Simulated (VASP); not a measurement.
**ZrBr in VASP: the effect of functional**

The system is ZrBr, a slab with vacuum.

```
Br Zr
1.0
     3.53121    0.00000    0.00000
     1.75347    3.06509    0.00000
     0.00000    0.00000   30.76719
Br Zr
4 4
Direct
  0.66496 0.66496 0.24377
  0.66235 0.66235 0.44207
  0.10740 0.10740 0.55793
  0.10479 0.10479 0.75623
  0.33086 0.33086 0.30501
  0.99645 0.99645 0.38083
  0.77330 0.77330 0.61917
  0.43889 0.43889 0.69499
```

Alike in all runs:

```yaml
Program: VASP 6.6.1
Task: work function
Cutoff: 520 eV
k_mesh: 7 × 7 × 1
Occupations: fermi-dirac, width 0.05 eV
Spin: no spin polarisation
```

```tsv
functional	potentials or basis	largest force (eV/Å)	work function (eV)
LDA	VASP PAW LDA potentials, release 64 (Br, Zr_sv)	0.48	3.85
PBE	VASP PAW PBE potentials, release 64 (Br, Zr_sv)	?	?
PBEsol	VASP PAW PBE potentials, release 64 (Br, Zr_sv)	0.27	3.60
RPBE	VASP PAW PBE potentials, release 64 (Br, Zr_sv)	0.25	3.42
revPBE	VASP PAW PBE potentials, release 64 (Br, Zr_sv)	0.20	3.42
BLYP	VASP PAW PBE potentials, release 64 (Br, Zr_sv)	0.43	3.36
PW91	VASP PAW PBE potentials, release 64 (Br, Zr_sv)	0.06	3.61
```

What does the run with functional PBE give?

Largest force 0.06 eV/Å; work function 3.53 eV.

Caveats: the PAW data sets were made with another functional, which shifts forces and pressure a little (some runs).

Cost: 7 timed runs behind this took 5 to 6.6 min of wall time each (median 5.7 min), on one MPI rank of Intel Xeon Platinum 8488C (Sapphire Rapids). Launch command: `mpirun -np 1 vasp_std > vasp.out`. The hosts were shared with other jobs, which can slow a run.
